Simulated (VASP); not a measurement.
# AgB2 (P6/mmm) in VASP: further runs

The runs below take AgB2 through single point, with r2SCAN.

All numbers are computed with VASP 6.6.1; they aren't measurements. Logs are shortened: lines on timing, memory, paths and dates and some standing lists are left out, and cuts for length are marked.

**1. Starting point**

It takes space group P6/mmm (No. 191, hexagonal). Conventional cell: a = 3.000 Å, b = 3.000 Å, c = 3.240 Å, α = 90.00°, β = 90.00°, γ = 120.00°. Ag (site symmetry 6/mmm) has 12 B at 2.37 Å as nearest neighbours. B (site symmetry -6m2) has 3 B at 1.73 Å as nearest neighbours.

**2. Single point, r2SCAN**

INCAR reads:

```
SYSTEM = AgB2
PREC = Accurate
ENCUT = 400
EDIFF = 1E-6
ISMEAR = 0
SIGMA = 0.05
LREAL = .False.
LASPH = .True.
NELM = 100
ALGO = Normal
ISIF = 2
LWAVE = .False.
LCHARG = .False.
METAGGA = R2SCAN
LMIXTAU = .True.
ADDGRID = .False.
```

KPOINTS reads:

```
regular mesh
0
Gamma
  4 4 3
  0 0 0
```

POSCAR reads:

```
AgB2
1.0
    3.0000000000      0.0000000000      0.0000000000
   -1.5000000000      2.5980762114      0.0000000000
    0.0000000000      0.0000000000      3.2400000000
Ag B
1 2
Direct
    0.0172000000      0.0014340000     -0.0107780000
    0.6537670000      0.3220700000      0.4709270000
    0.3421410000      0.7037590000      0.5156140000
```

Potentials or basis: VASP PAW PBE potentials, release 64 (Ag, B).

Run with:

```console
$ cat potpaw_PBE.64/Ag/POTCAR potpaw_PBE.64/B/POTCAR > POTCAR
$ mpirun -np 1 vasp_std > vasp.out
```

OUTCAR:

```text
SYSTEM = AgB2
   PREC = Accurate
   ENCUT = 400
   EDIFF = 1E-6
   ISMEAR = 0
   LREAL = .False.
   LASPH = .True.
   NELM = 100
   ISIF = 2
   METAGGA = R2SCAN

 Found     26 irreducible k-points:

 Following reciprocal coordinates:
            Coordinates               Weight
  0.000000  0.000000  0.000000      1.000000
  0.250000 -0.000000  0.000000      2.000000
  0.000000  0.250000  0.000000      2.000000
 -0.250000  0.250000  0.000000      2.000000
  0.500000 -0.000000  0.000000      1.000000
  0.000000  0.500000  0.000000      1.000000
   k-points           NKPTS =     26   k-points in BZ     NKDIM =     26   number of bands    NBANDS=     12
   number of dos      NEDOS =    301   number of ions     NIONS =      3
   total plane-waves  NPLWV =   9600
   dimension x,y,z NGX =    20 NGY =   20 NGZ =   24
   dimension x,y,z NGXF=    40 NGYF=   40 NGZF=   48
   ions per type =               1   2
   NGX,Y,Z   is equivalent  to a cutoff of  11.08, 11.08, 12.31 a.u.
   NGXF,Y,Z  is equivalent  to a cutoff of  22.17, 22.17, 24.63 a.u.
 SYSTEM =  AgB2
   PREC   = accura    normal or accurate (medium, high low for compatibility)
   ISTART =      0    job   : 0-new  1-cont  2-samecut
   ICHARG =      2    charge: 1-file 2-atom 10-const
   ISPIN  =      1    spin polarized calculation?
   LNONCOLLINEAR =      F non collinear calculations
   LSORBIT =      F    spin-orbit coupling
   LASPH  =      T    aspherical Exc in radial PAW
   ENCUT  =  400.0 eV  29.40 Ry    5.42 a.u.   4.89  4.89  5.28*2*pi/ulx,y,z
   NELM   =    100;   NELMIN=  2; NELMDL= -5     # of ELM steps
   EDIFF  = 0.1E-05   stopping-criterion for ELM
   LREAL  =      F    real-space projection
   EDIFFG = 0.1E-04   stopping-criterion for IOM
   NSW    =      0    number of steps for IOM
   IBRION =     -1    ionic relax: 0-MD 1-quasi-New 2-CG
   NFREE  =      0    steps in history (QN), initial steepest desc. (CG)
   ISIF   =      2    stress and relaxation
   ISYM   =      2    0-nonsym 1-usesym 2-fastsym
   POTIM  = 0.5000    time-step for ionic-motion
   TEBEG  =    0.0;   TEEND  =   0.0 temperature during run
   PSTRESS=    0.0 pullay stress
   NELECT =      17.0000    total number of electrons
   NUPDOWN=      -1.0000    fix difference up-down
   EMIN   =  10.00;   EMAX   =-10.00  energy-range for DOS
   EFERMI =   0.00;   METHOD = LEGACY
   ISMEAR =     0;   SIGMA  =   0.05  broadening in eV -4-tet -1-fermi 0-gaus
   EFERMI_NEDOS =   21; number of points for ismear=-14 and -15
   IALGO  =     38    algorithm
   IMIX   =      4    mixing-type and parameters
     AMIX     =   0.40;   BMIX     =  1.00
     AMIX_MAG =   1.60;   BMIX_MAG =  1.00
  volume/ion in A,a.u.               =       8.42        56.81
  Fermi-wavevector in a.u.,A,eV,Ry     =   1.434779  2.711340 28.008838  2.058591
  Thomas-Fermi vector in A             =   2.554150
   LORBIT       =      0    0 simple, 1 ext, 2 COOP (PROOUT), +10 PAW based schemes
   METAGGA = R2SCAN    functional components
   LHFCALC =     F    Hartree Fock is set to
   AEXX    =    0.0000 exact exchange contribution
   IVDW    =     0    specifies the selected vdW correction
   LEPSILON=     F    determine dielectric tensor
   LRPA    =     F    only Hartree local field effects (RPA)
 non-spin polarized calculation
 Gauss-broadening in eV      SIGMA  =   0.05
  energy-cutoff  :      400.00
  volume of cell :       25.25
 maximum number of plane-waves:       464
   NGX =  9   NGY =  9   NGZ = 11

 number of electron      17.0000003 magnetization

 Free energy of the ion-electron system (eV)
  ---------------------------------------------------
  ext. energy  EPLUGINS =         0.00000000
  ---------------------------------------------------
  free energy    TOTEN  =       -32.88009432 eV

  energy without entropy =      -32.87437962  energy(sigma->0) =      -32.87723697

 E-fermi :  10.4828     XC(G=0): -14.2695

 val. band max:       10.4580537710   @ k =  -0.2500   0.2500   0.3333
 cond. band min:      10.4858720288   @ k =   0.2500  -0.0000   0.0000
 fundamental gap:      0.0278182578
 Fermi energy:        10.4828250993

 k-point     1 :       0.0000    0.0000    0.0000
  band No.  band energies     occupation
      1      -4.5250      2.00000
      2       3.3306      2.00000
      3       3.7121      2.00000
      4       3.9040      2.00000
      5       5.3524      2.00000
      6       5.4823      2.00000
      7       7.3649      2.00000
      8      10.9468      0.00000
      9      12.6250      0.00000
     10      15.4343      0.00000
     11      16.4175      0.00000
     12      17.4454      0.00000

 k-point     2 :       0.2500   -0.0000    0.0000
  band No.  band energies     occupation
      1      -3.2859      2.00000
      2       2.8324      2.00000
      3       3.6224      2.00000
      4       3.7780      2.00000
      5       4.5545      2.00000
      6       5.2958      2.00000
      7       8.2156      2.00000
      8       9.2952      2.00000
      9      10.4859      0.93132
     10      16.0475      0.00000
     11      17.1669      0.00000
     12      19.1991      0.00000

 k-point     3 :       0.0000    0.2500    0.0000
  band No.  band energies     occupation
      1      -3.3213      2.00000
      2       2.7035      2.00000
      3       3.6431      2.00000
      4       3.9565      2.00000
      5       4.6684      2.00000
      6       5.2255      2.00000
      7       8.1880      2.00000
      8       9.4997      2.00000
      9      10.2261      2.00000
     10      16.0575      0.00000
     11      17.6254      0.00000
     12      19.1051      0.00000

 k-point     4 :      -0.2500    0.2500    0.0000
  band No.  band energies     occupation
      1      -3.2850      2.00000
      2       2.8353      2.00000
      3       3.6416      2.00000
      4       3.7725      2.00000
      5       4.5381      2.00000
      6       5.3058      2.00000
      7       8.2310      2.00000
      8       9.2273      2.00000
      9      10.4893      0.85512
     10      16.0523      0.00000
     11      17.2247      0.00000
     12      19.2126      0.00000

 k-point     5 :       0.5000   -0.0000    0.0000
  band No.  band energies     occupation
      1      -0.2728      2.00000
      2       0.1186      2.00000
      3       2.9088      2.00000
      4       3.3338      2.00000
      5       5.1211      2.00000
      6       5.9873      2.00000
      7       7.0415      2.00000
      8       7.2618      2.00000
      9      13.9762      0.00000
     10      15.1070      0.00000
     11      17.1030      0.00000
     12      17.6043      0.00000

 k-point     6 :       0.0000    0.5000    0.0000
  band No.  band energies     occupation
      1      -0.7229      2.00000
      2       0.3910      2.00000
      3       3.1333      2.00000
      4       3.4224      2.00000
      5       5.0424      2.00000
      6       5.9794      2.00000
      7       7.1939      2.00000
      8       7.4510      2.00000
      9      12.8661      0.00000
     10      15.5899      0.00000
     11      17.4010      0.00000
     12      17.6299      0.00000

 [... further k-points ...]
[... 5 lines left out ...]
  --------------------------------------------------------------------------------------
  -------------------------------------------------------------------------------------
  Total        6.0527237      8.1522402     13.0820951     -0.0063819      0.1717725      0.0464372
  in kB      384.0106569    517.2129599    829.9840241     -0.4048969     10.8979818      2.9461716
  external PRESSURE =     577.0692136 kB  Pullay stress =       0.0000000 kB

 VOLUME and BASIS-vectors are now :
 -----------------------------------------------------------------------------
  energy-cutoff  :      400.00
  volume of cell :       25.25
      direct lattice vectors                 reciprocal lattice vectors
     3.000000000  0.000000000  0.000000000     0.333333333  0.192450090  0.000000000
    -1.500000000  2.598076211  0.000000000     0.000000000  0.384900179  0.000000000
     0.000000000  0.000000000  3.240000000     0.000000000  0.000000000  0.308641975

 POSITION                                       TOTAL-FORCE (eV/Angst)
 -----------------------------------------------------------------------------------
      0.04945      0.00373      3.20508        -0.202044      0.044668      0.227164
      1.47820      0.83676      1.52580         0.277662      1.368324      0.881622
     -0.02922      1.82842      1.67059        -0.075618     -1.412992     -1.108785
 -----------------------------------------------------------------------------------
    total drift:                                0.000286     -0.000174     -0.000000

  FREE ENERGIE OF THE ION-ELECTRON SYSTEM (eV)
  ---------------------------------------------------
  free  energy   TOTEN  =       -32.8800943195 eV

  energy  without entropy=      -32.8743796231  energy(sigma->0) =      -32.87723697
```

It took 13 s on 1 thread of Intel Xeon 6975P-C (Granite Rapids), shared host; peak memory 0.13 GiB.

These settings aren't checked as converged: the numbers below hold their error.

Results:

```yaml
Free_energy: -32.8801 eV
Pressure: 57.7 GPa
Largest_force: 1.798 eV/Å
Band_gap_on_the_k_mesh: none (metal or under the smearing width)
```

Caveat: the k mesh is coarse (spacing up to 0.65 Å⁻¹), so the values aren't converged; the PAW data sets were made with another functional, which shifts forces and pressure a little.

**3. Single point, r2SCAN**

Edit INCAR of step 2 so:

```diff
@@ -2,3 +2,3 @@
 PREC = Accurate
-ENCUT = 400
+ENCUT = 650
 EDIFF = 1E-6
```

KPOINTS reads:

```
regular mesh
0
Gamma
  3 3 3
  0 0 0
```

POSCAR reads:

```
AgB2
1.0
    3.0000000000      0.0000000000      0.0000000000
   -1.5000000000      2.5980762114      0.0000000000
    0.0000000000      0.0000000000      3.2400000000
Ag B
1 2
Direct
    0.0000000000      0.0000000000      0.0000000000
    0.6666666667      0.3333333333      0.5000000000
    0.3333333333      0.6666666667      0.5000000000
```

Potentials or basis: VASP PAW PBE potentials, release 64 (Ag, B).

Run with:

```console
$ cat potpaw_PBE.64/Ag/POTCAR potpaw_PBE.64/B/POTCAR > POTCAR
$ mpirun -np 1 vasp_std > vasp.out
```

OUTCAR:

```text
SYSTEM = AgB2
   PREC = Accurate
   ENCUT = 650
   EDIFF = 1E-6
   ISMEAR = 0
   LREAL = .False.
   LASPH = .True.
   NELM = 100
   ISIF = 2
   METAGGA = R2SCAN

 Found      6 irreducible k-points:

 Following reciprocal coordinates:
            Coordinates               Weight
  0.000000  0.000000  0.000000      1.000000
  0.333333  0.000000  0.000000      6.000000
  0.333333  0.333333  0.000000      2.000000
  0.000000  0.000000  0.333333      2.000000
  0.333333  0.000000  0.333333     12.000000
  0.333333  0.333333  0.333333      4.000000
   k-points           NKPTS =      6   k-points in BZ     NKDIM =      6   number of bands    NBANDS=     12
   number of dos      NEDOS =    301   number of ions     NIONS =      3
   total plane-waves  NPLWV =  21952
   dimension x,y,z NGX =    28 NGY =   28 NGZ =   28
   dimension x,y,z NGXF=    56 NGYF=   56 NGZF=   56
   ions per type =               1   2
   NGX,Y,Z   is equivalent  to a cutoff of  15.52, 15.52, 14.37 a.u.
   NGXF,Y,Z  is equivalent  to a cutoff of  31.03, 31.03, 28.73 a.u.
 SYSTEM =  AgB2
   PREC   = accura    normal or accurate (medium, high low for compatibility)
   ISTART =      0    job   : 0-new  1-cont  2-samecut
   ICHARG =      2    charge: 1-file 2-atom 10-const
   ISPIN  =      1    spin polarized calculation?
   LNONCOLLINEAR =      F non collinear calculations
   LSORBIT =      F    spin-orbit coupling
   LASPH  =      T    aspherical Exc in radial PAW
   ENCUT  =  650.0 eV  47.77 Ry    6.91 a.u.   6.24  6.24  6.74*2*pi/ulx,y,z
   NELM   =    100;   NELMIN=  2; NELMDL= -5     # of ELM steps
   EDIFF  = 0.1E-05   stopping-criterion for ELM
   LREAL  =      F    real-space projection
   EDIFFG = 0.1E-04   stopping-criterion for IOM
   NSW    =      0    number of steps for IOM
   IBRION =     -1    ionic relax: 0-MD 1-quasi-New 2-CG
   NFREE  =      0    steps in history (QN), initial steepest desc. (CG)
   ISIF   =      2    stress and relaxation
   ISYM   =      2    0-nonsym 1-usesym 2-fastsym
   POTIM  = 0.5000    time-step for ionic-motion
   TEBEG  =    0.0;   TEEND  =   0.0 temperature during run
   PSTRESS=    0.0 pullay stress
   NELECT =      17.0000    total number of electrons
   NUPDOWN=      -1.0000    fix difference up-down
   EMIN   =  10.00;   EMAX   =-10.00  energy-range for DOS
   EFERMI =   0.00;   METHOD = LEGACY
   ISMEAR =     0;   SIGMA  =   0.05  broadening in eV -4-tet -1-fermi 0-gaus
[... 21 lines left out ...]
   NGX = 13   NGY = 13   NGZ = 13

 number of electron      17.0000003 magnetization

 Free energy of the ion-electron system (eV)
  ---------------------------------------------------
  ext. energy  EPLUGINS =         0.00000000
  ---------------------------------------------------
  free energy    TOTEN  =       -33.10418368 eV

  energy without entropy =      -33.10161122  energy(sigma->0) =      -33.10289745

 E-fermi :  11.8130     XC(G=0): -14.2251

 val. band max:       10.8490265619   @ k =   0.0000   0.0000   0.3333
 cond. band min:      11.8637582670   @ k =   0.0000   0.0000   0.0000
 fundamental gap:      1.0147317052
 Fermi energy:        11.8129625459

 k-point     1 :       0.0000    0.0000    0.0000
  band No.  band energies     occupation
      1      -4.3877      2.00000
      2       3.2896      2.00000
      3       3.7154      2.00000
      4       3.7154      2.00000
      5       5.3652      2.00000
      6       5.3652      2.00000
      7       7.4373      2.00000
      8      11.8638      0.15080
      9      11.8638      0.15078
     10      16.6667      0.00000
     11      16.6667      0.00000
     12      16.7502      0.00000
[... 61 lines left out ...]
 k-point     6 :       0.3333    0.3333    0.3333
  band No.  band energies     occupation
      1       0.4636      2.00000
      2       0.4636      2.00000
      3       3.2821      2.00000
      4       3.6576      2.00000
      5       3.6576      2.00000
      6       6.3539      2.00000
      7       7.9495      2.00000
      8       7.9495      2.00000
      9      11.9683      0.00001
     10      11.9683      0.00001
     11      15.3728      0.00000
     12      22.7402      0.00000

------------------------ aborting loop because EDIFF is reached ----------------------------------------

  FORCE on cell =-STRESS in cart. coord.  units (eV):
  Direction    XX          YY          ZZ          XY          YZ          ZX
  --------------------------------------------------------------------------------------
  -------------------------------------------------------------------------------------
  Total        6.5635094      6.5635094     11.9366647      0.0000000     -0.0000000      0.0000000
  in kB      416.4170899    416.4170899    757.3130255      0.0000000     -0.0000000      0.0000000
  external PRESSURE =     530.0490685 kB  Pullay stress =       0.0000000 kB

 VOLUME and BASIS-vectors are now :
 -----------------------------------------------------------------------------
  energy-cutoff  :      650.00
  volume of cell :       25.25
      direct lattice vectors                 reciprocal lattice vectors
     3.000000000  0.000000000  0.000000000     0.333333333  0.192450090  0.000000000
    -1.500000000  2.598076211  0.000000000     0.000000000  0.384900179  0.000000000
     0.000000000  0.000000000  3.240000000     0.000000000  0.000000000  0.308641975

 POSITION                                       TOTAL-FORCE (eV/Angst)
 -----------------------------------------------------------------------------------
      0.00000      0.00000      0.00000         0.000000     -0.000000     -0.000000
      1.50000      0.86603      1.62000        -0.000000     -0.000000      0.000000
     -0.00000      1.73205      1.62000         0.000000      0.000000     -0.000000
 -----------------------------------------------------------------------------------
    total drift:                               -0.000000      0.000000      0.000000

  FREE ENERGIE OF THE ION-ELECTRON SYSTEM (eV)
  ---------------------------------------------------
  free  energy   TOTEN  =       -33.1041836750 eV

  energy  without entropy=      -33.1016112165  energy(sigma->0) =      -33.10289745
```

stdout:

```text
POSCAR found type information on POSCAR AgB
 POSCAR found :  2 types and       3 ions
 scaLAPACK will be used
 -----------------------------------------------------------------------------
|                                                                             |
|                                                                             |
|     You enforced a specific xc type in the INCAR file but a different       |
|     I HOPE YOU KNOW WHAT YOU ARE DOING!                                     |
|                                                                             |
 -----------------------------------------------------------------------------

 LDA part: xc-table for (None), standard interpolation
 POSCAR, INCAR and KPOINTS ok, starting setup
 FFT: planning ... GRIDC
 FFT: planning ... GRID_SOFT
 FFT: planning ... GRID
 WAVECAR not read
 entering main loop
```

Wall time 12 s (1 thread of Intel Xeon 6975P-C (Granite Rapids), shared host); peak memory 0.16 GiB.

The run converged, but some of its settings lie outside the range that counts as converged, so its numbers aren't taken as properties of the crystal.

What came out:

| Property | Result |
| --- | --- |
| Free energy | -33.1042 eV |
| Pressure | 53.0 GPa |
| Band gap on the k mesh | none (metal or under the smearing width) |

Caveat: the k mesh is coarse (spacing up to 0.81 Å⁻¹), so the values aren't converged; the pressure on the cell as given is tens of GPa; the PAW data sets were made with another functional, which shifts forces and pressure a little.
